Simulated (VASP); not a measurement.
# NaZn15S16 (a cell with a defect) in VASP: single point with PBE

Aim: the single point of NaZn15S16 (a cell with a defect) with PBE.

All numbers are computed with VASP 6.6.1; they aren't measurements. Logs are shortened: lines on timing, memory, paths and dates and some standing lists are left out, and cuts for length are marked.

## (1) The cell of the first run

The cell holds a defect, 32 atoms: a = 9.429 Å, b = 9.429 Å, c = 9.429 Å, α = 109.47°, β = 109.47°, γ = 109.47°.

## (2) Single point, PBE, collinear spin

File INCAR:

```
PREC = Accurate ; ENCUT = 400
EDIFF = 1E-6 ; ISMEAR = 0
SIGMA = 0.01 ; LREAL = Auto
LASPH = T ; NELM = 200
ALGO = Normal ; ISIF = 2
LWAVE = F ; LCHARG = T
ISPIN = 2 ; MAGMOM = 0.01 0.01 0.01 0.01 0 0.01 0.01 0.01 0.01 0.01 0.01 0 0.01 0 0.01 0.01 0.02 0.02 0.1 0.02 0.02 0.1 0.1 0.02 0.02 0.02 0.02 0.1 0.02 0.02 0.02 0.02
LORBIT = 11 ; NUPDOWN = 1.0
GGA = PE ; LELF = T
LVHAR = T ; NBANDS = 168
GGA_COMPAT = F
```

File KPOINTS:

```
Automatic mesh
0
Gamma
  1 1 1
  0.25 0.25 0.25
```

File POSCAR:

```
NaZn15S16
1.0
   -5.4436607500      5.4436607500     -5.4436607500
    5.4436607500      5.4436607500      5.4436607500
    5.4436607500     -5.4436607500     -5.4436607500
Zn Na S
15 1 16
Direct
    0.0000000000      0.0000000000      0.0000000000
    0.0000000000      0.2500000000      0.7500000000
    0.0000000000      0.5000000000      0.5000000000
    0.0000000000      0.7500000000      0.2500000000
    0.2500000000      0.0000000000      0.7500000000
    0.2500000000      0.2500000000      0.5000000000
    0.2500000000      0.7500000000      0.0000000000
    0.5000000000      0.0000000000      0.5000000000
    0.5000000000      0.2500000000      0.2500000000
    0.5000000000      0.5000000000      0.0000000000
    0.5000000000      0.7500000000      0.7500000000
    0.7500000000      0.0000000000      0.2500000000
    0.7500000000      0.2500000000      0.0000000000
    0.7500000000      0.5000000000      0.7500000000
    0.7500000000      0.7500000000      0.5000000000
    0.2500000000      0.5000000000      0.2500000000
    0.0000000000      0.0000000000      0.7500000000
    0.0000000000      0.2500000000      0.5000000000
    0.0000000000      0.5000000000      0.2500000000
    0.0000000000      0.7500000000      0.0000000000
    0.2500000000      0.0000000000      0.5000000000
    0.2500000000      0.2500000000      0.2500000000
    0.2500000000      0.5000000000      0.0000000000
    0.2500000000      0.7500000000      0.7500000000
    0.5000000000      0.0000000000      0.2500000000
    0.5000000000      0.2500000000      0.0000000000
    0.5000000000      0.5000000000      0.7500000000
    0.5000000000      0.7500000000      0.5000000000
    0.7500000000      0.0000000000      0.0000000000
    0.7500000000      0.2500000000      0.7500000000
    0.7500000000      0.5000000000      0.5000000000
    0.7500000000      0.7500000000      0.2500000000
```

Potentials or basis: VASP PAW PBE potentials, release 64 (Zn, Na_pv, S).

The run is started by

```bash
cat potpaw_PBE.64/Zn/POTCAR potpaw_PBE.64/Na_pv/POTCAR potpaw_PBE.64/S/POTCAR > POTCAR
mpirun -np 1 vasp_std > vasp.out
```

OUTCAR:

```text
PREC = Accurate
   ENCUT = 400
   EDIFF = 1E-6
   ISMEAR = 0
   LREAL = Auto
   LASPH = T
   NELM = 200
   ISIF = 2
   ISPIN = 2
   LORBIT = 11
   NUPDOWN = 1.0
   GGA = PE

 ion  position               nearest neighbor table
   1  0.000  0.000  0.000-  17 2.36  20 2.36  22 2.36  29 2.36
   2  0.000  0.250  0.750-  17 2.36  18 2.36  23 2.36  30 2.36
   3  0.000  0.500  0.500-  18 2.36  19 2.36  24 2.36  31 2.36
   4  0.000  0.750  0.250-  19 2.36  20 2.36  21 2.36  32 2.36
   5  0.250  0.000  0.750-  17 2.36  21 2.36  24 2.36  26 2.36
   6  0.250  0.250  0.500-  18 2.36  21 2.36  22 2.36  27 2.36
[... 24 lines left out ...]
  31  0.750  0.500  0.500-   3 2.36   9 2.36  14 2.36  15 2.36
  32  0.750  0.750  0.250-   4 2.36  10 2.36  12 2.36  15 2.36

  LATTYP: Found a body centered cubic cell.
 ALAT       =    10.8873215000

  Lattice vectors:

 A1 = (  -5.4436607500,   5.4436607500,  -5.4436607500)
 A2 = (   5.4436607500,   5.4436607500,   5.4436607500)
 A3 = (   5.4436607500,  -5.4436607500,  -5.4436607500)

Analysis of symmetry for initial positions (statically):
=====================================================================
 Subroutine PRICEL returns:
 Original cell was already a primitive cell.

 Routine SETGRP: Setting up the symmetry group for a
 body centered cubic supercell.

 Subroutine GETGRP returns: Found 24 space group operations
 (whereof  2 operations were pure point group operations)
 out of a pool of 48 trial point group operations.

The static configuration has the point symmetry C_1h.
 The point group associated with its full space group is T_d .

Analysis of symmetry for dynamics (positions and initial velocities):
=====================================================================
 Subroutine PRICEL returns:
 Original cell was already a primitive cell.

 Routine SETGRP: Setting up the symmetry group for a
 body centered cubic supercell.

 Subroutine GETGRP returns: Found 24 space group operations
 (whereof  2 operations were pure point group operations)
 out of a pool of 48 trial point group operations.

The dynamic configuration has the point symmetry C_1h.
 The point group associated with its full space group is T_d .

Analysis of structural, dynamic, and magnetic symmetry:
=====================================================================
 Subroutine PRICEL returns:
 Original cell was already a primitive cell.

 Routine SETGRP: Setting up the symmetry group for a
 body centered cubic supercell.

 Subroutine GETGRP returns: Found 24 space group operations
 (whereof  2 operations were pure point group operations)
 out of a pool of 48 trial point group operations.

The overall configuration has the point symmetry C_1h.
 The point group associated with its full space group is T_d .

 Subroutine INISYM returns: Found 24 space group operations
 (whereof  2 operations are pure point group operations),
 and found     1 'primitive' translations

----------------------------------------------------------------------------------------

                                     Primitive cell

  volume of cell :     645.2576

  direct lattice vectors                    reciprocal lattice vectors
    -5.443660750  5.443660750 -5.443660750     0.000000000  0.091849956 -0.091849956
     5.443660750  5.443660750  5.443660750     0.091849956  0.091849956  0.000000000
     5.443660750 -5.443660750 -5.443660750     0.091849956  0.000000000 -0.091849956

  length of vectors
     9.428696998  9.428696998  9.428696998     0.129895453  0.129895453  0.129895453

  position of ions in fractional coordinates (direct lattice)
     0.000000000  0.000000000  0.000000000
     0.000000000  0.250000000  0.750000000
     0.000000000  0.500000000  0.500000000
     0.000000000  0.750000000  0.250000000
     0.250000000  0.000000000  0.750000000
     0.250000000  0.250000000  0.500000000
[... 24 lines left out ...]
     0.750000000  0.500000000  0.500000000
     0.750000000  0.750000000  0.250000000

  ion indices of the primitive-cell ions
   primitive index   ion index
                 1           1
                 2           2
                 3           3
                 4           4
                 5           5
                 6           6
[... 24 lines left out ...]
                31          31
                32          32

----------------------------------------------------------------------------------------

 KPOINTS: Automatic mesh

Automatic generation of k-mesh.
 Grid dimensions read from file:
 generate k-points for:    1    1    1

 Generating k-lattice:

  Cartesian coordinates                     Fractional coordinates (reciprocal lattice)
     0.000000000  0.091849956 -0.091849956     1.000000000  0.000000000  0.000000000
     0.091849956  0.091849956  0.000000000     0.000000000  1.000000000  0.000000000
     0.091849956  0.000000000 -0.091849956     0.000000000  0.000000000  1.000000000

  Length of vectors
     0.129895453  0.129895453  0.129895453

  Shift w.r.t. Gamma in fractional coordinates (k-lattice)
     0.250000000  0.250000000  0.250000000

 Subroutine IBZKPT returns following result:
 ===========================================

 Found      1 irreducible k-points:

 Following reciprocal coordinates:
            Coordinates               Weight
  0.250000  0.250000  0.250000      2.000000
   k-points           NKPTS =      1   k-points in BZ     NKDIM =      1   number of bands    NBANDS=    168
   number of dos      NEDOS =    301   number of ions     NIONS =     32
   total plane-waves  NPLWV = 262144
   dimension x,y,z NGX =    64 NGY =   64 NGZ =   64
   dimension x,y,z NGXF=   128 NGYF=  128 NGZF=  128
   ions per type =              15   1  16
   NGX,Y,Z   is equivalent  to a cutoff of  11.28, 11.28, 11.28 a.u.
   NGXF,Y,Z  is equivalent  to a cutoff of  22.57, 22.57, 22.57 a.u.
 SYSTEM =  unknown system
   PREC   = accura    normal or accurate (medium, high low for compatibility)
   ISTART =      0    job   : 0-new  1-cont  2-samecut
   ICHARG =      2    charge: 1-file 2-atom 10-const
   ISPIN  =      2    spin polarized calculation?
   LNONCOLLINEAR =      F non collinear calculations
   LSORBIT =      F    spin-orbit coupling
   LASPH  =      T    aspherical Exc in radial PAW
   ENCUT  =  400.0 eV  29.40 Ry    5.42 a.u.  15.38 15.38 15.38*2*pi/ulx,y,z
   NELM   =    200;   NELMIN=  2; NELMDL= -5     # of ELM steps
   EDIFF  = 0.1E-05   stopping-criterion for ELM
   LREAL  =      T    real-space projection
   EDIFFG = 0.1E-04   stopping-criterion for IOM
   NSW    =      0    number of steps for IOM
   IBRION =     -1    ionic relax: 0-MD 1-quasi-New 2-CG
   NFREE  =      0    steps in history (QN), initial steepest desc. (CG)
   ISIF   =      2    stress and relaxation
   ISYM   =      2    0-nonsym 1-usesym 2-fastsym
   POTIM  = 0.5000    time-step for ionic-motion
   TEBEG  =    0.0;   TEEND  =   0.0 temperature during run
   PSTRESS=    0.0 pullay stress
   NELECT =     283.0000    total number of electrons
   NUPDOWN=       1.0000    fix difference up-down
   EMIN   =  10.00;   EMAX   =-10.00  energy-range for DOS
   EFERMI =   0.00;   METHOD = LEGACY
   ISMEAR =     0;   SIGMA  =   0.01  broadening in eV -4-tet -1-fermi 0-gaus
   EFERMI_NEDOS =   21; number of points for ismear=-14 and -15
   IALGO  =     38    algorithm
   IMIX   =      4    mixing-type and parameters
     AMIX     =   0.40;   BMIX     =  1.00
     AMIX_MAG =   1.60;   BMIX_MAG =  1.00
  volume/ion in A,a.u.               =      20.16       136.08
  Fermi-wavevector in a.u.,A,eV,Ry     =   1.243825  2.350488 21.049580  1.547100
  Thomas-Fermi vector in A             =   2.378119
   LORBIT       =     11    0 simple, 1 ext, 2 COOP (PROOUT), +10 PAW based schemes
   GGA     = PE    functional components
   LHFCALC =     F    Hartree Fock is set to
   AEXX    =    0.0000 exact exchange contribution
   IVDW    =     0    specifies the selected vdW correction
   LEPSILON=     F    determine dielectric tensor
   LRPA    =     F    only Hartree local field effects (RPA)
 spin polarized calculation
 Gauss-broadening in eV      SIGMA  =   0.01
  energy-cutoff  :      400.00
  volume of cell :      645.26
 maximum number of plane-waves:     11800
 NGX is ok and might be reduce to    64
   NGX = 31   NGY = 31   NGZ = 31

 number of electron     282.9999531 magnetization       0.9999859

 Free energy of the ion-electron system (eV)
  ---------------------------------------------------
  ext. energy  EPLUGINS =         0.00000000
  ---------------------------------------------------
  free energy    TOTEN  =      -107.01877485 eV

  energy without entropy =     -107.01106173  energy(sigma->0) =     -107.01491829

 E-fermi :   1.6177     XC(G=0):  -9.4651

 val. band max:        1.6146984972   @ k =   0.2500   0.2500   0.2500
 cond. band min:       5.3178201303   @ k =   0.2500   0.2500   0.2500
 fundamental gap:      3.7031216331
 Fermi energy:         1.6170546436

 spin component 1

 k-point     1 :       0.2500    0.2500    0.2500
  band No.  band energies     occupation
      1     -19.7374      1.00000
      2     -19.7374      1.00000
      3     -19.7374      1.00000
      4     -10.7247      1.00000
      5     -10.7247      1.00000
      6     -10.7247      1.00000
[... 145 lines left out ...]
    152       6.1946      0.00000
    153       6.2158      0.00000
 Fermi energy:         1.6177440476

 spin component 2

 k-point     1 :       0.2500    0.2500    0.2500
  band No.  band energies     occupation
      1     -19.7278      1.00000
      2     -19.7278      1.00000
      3     -19.7278      1.00000
      4     -10.6938      1.00000
      5     -10.6938      1.00000
      6     -10.6938      1.00000
[... 145 lines left out ...]
    152       6.2098      0.00000
    153       6.2314      0.00000
 [bands above 153 left out]

------------------------ aborting loop because EDIFF is reached ----------------------------------------

  FORCE on cell =-STRESS in cart. coord.  units (eV):
  Direction    XX          YY          ZZ          XY          YZ          ZX
  --------------------------------------------------------------------------------------
  -------------------------------------------------------------------------------------
  Total        5.4128237      5.4128237      5.4128237     -0.0000000      0.0000000      0.0000000
  in kB       13.4400634     13.4400634     13.4400634     -0.0000000      0.0000000      0.0000000
  external PRESSURE =      13.4400634 kB  Pullay stress =       0.0000000 kB

 VOLUME and BASIS-vectors are now :
 -----------------------------------------------------------------------------
  energy-cutoff  :      400.00
  volume of cell :      645.26
      direct lattice vectors                 reciprocal lattice vectors
    -5.443660750  5.443660750 -5.443660750     0.000000000  0.091849956 -0.091849956
     5.443660750  5.443660750  5.443660750     0.091849956  0.091849956  0.000000000
     5.443660750 -5.443660750 -5.443660750     0.091849956  0.000000000 -0.091849956

 POSITION                                       TOTAL-FORCE (eV/Angst)
 -----------------------------------------------------------------------------------
      0.00000      0.00000      0.00000         0.107614      0.107614     -0.142237
      5.44366     -2.72183     -2.72183         0.107614      0.142237     -0.107614
      5.44366      0.00000      0.00000        -0.107614      0.107614      0.142237
      5.44366      2.72183      2.72183        -0.107614     -0.142237     -0.107614
      2.72183     -2.72183     -5.44366         0.000000      0.000000     -0.000000
      2.72183      0.00000     -2.72183        -0.142237      0.107614      0.107614
[... 24 lines left out ...]
      1.36092      4.08275     -4.08275         0.031196     -0.031196     -0.023281
      1.36092      6.80458     -1.36092         0.031196      0.023281      0.031196
 -----------------------------------------------------------------------------------
    total drift:                                0.000175      0.000173     -0.000175

  FREE ENERGIE OF THE ION-ELECTRON SYSTEM (eV)
  ---------------------------------------------------
  free  energy   TOTEN  =      -107.0187748491 eV

  energy  without entropy=     -107.0110617331  energy(sigma->0) =     -107.01491829

 total charge

# of ion       s       p       d       tot
------------------------------------------
    1        0.512   0.458   9.794  10.764
    2        0.512   0.458   9.794  10.764
    3        0.512   0.458   9.794  10.764
    4        0.512   0.458   9.794  10.764
    5        0.512   0.459   9.796  10.767
    6        0.512   0.458   9.794  10.764
[... 24 lines left out ...]
   31        1.314   2.428   0.000   3.742
   32        1.314   2.428   0.000   3.742
--------------------------------------------------
tot         28.879  51.804 146.919 227.602

 magnetization (x)

# of ion       s       p       d       tot
------------------------------------------
    1       -0.001   0.001   0.007   0.006
    2       -0.001   0.001   0.007   0.006
    3       -0.001   0.001   0.007   0.006
    4       -0.001   0.001   0.007   0.006
    5       -0.001   0.001   0.003   0.004
    6       -0.001   0.001   0.007   0.006
[... 24 lines left out ...]
   31        0.001   0.021   0.000   0.022
   32        0.001   0.021   0.000   0.022
--------------------------------------------------
tot         -0.002   0.608   0.088   0.694
```

It took 7.9 min on 1 thread of Intel Xeon Platinum 8259CL at 2.50GHz (Skylake/Cascade Lake), shared host; peak memory 0.8 GiB.

What came out:

| Quantity | Value |
| --- | --- |
| Free energy | -107.0188 eV |
| Pressure | 1.3 GPa |
| Largest force | 1.909 eV/Å |
| Net moment | 1.00 μB per cell |
| Site moments | Zn +0.01, +0.00 (each value once); Na +0.01; S +0.02, +0.09 (each value once) μB |
| Valence electrons inside the program's atomic spheres | Zn 10.76, 10.77 (each value once); Na 6.18; S 3.74, 3.76 (each value once) |

Forces on the atoms (eV/Å):
```
Zn   0.108  0.108 -0.142
Zn   0.108  0.142 -0.108
Zn  -0.108  0.108  0.142
Zn  -0.108 -0.142 -0.108
Zn   0.000  0.000  0.000
Zn  -0.142  0.108  0.108
Zn  -0.142 -0.108 -0.108
Zn  -0.108 -0.108 -0.142
Zn   0.108 -0.142  0.108
Zn   0.108 -0.108  0.142
Zn  -0.108  0.142  0.108
Zn   0.000  0.000  0.000
Zn   0.142  0.108 -0.108
Zn   0.000  0.000  0.000
Zn   0.142 -0.108  0.108
Na   0.000  0.000  0.000
S   -0.023  0.031 -0.031
S   -0.031 -0.023  0.031
S    1.102 -1.102  1.102
S   -0.031 -0.031  0.023
S    0.023 -0.031 -0.031
S   -1.102 -1.102 -1.102
S   -1.102  1.102  1.102
S    0.023  0.031  0.031
S   -0.031  0.023 -0.031
S   -0.023 -0.031  0.031
S   -0.031  0.031 -0.023
S    1.102  1.102 -1.102
S    0.031 -0.023 -0.031
S    0.031  0.031  0.023
S    0.031 -0.031 -0.023
S    0.031  0.023  0.031
```

Caveat: the k points lie up to 0.82 Å⁻¹ apart, too coarse for converged energies, forces and pressures; the total moment is fixed, so each spin has its own Fermi level and the state may be an excited one.
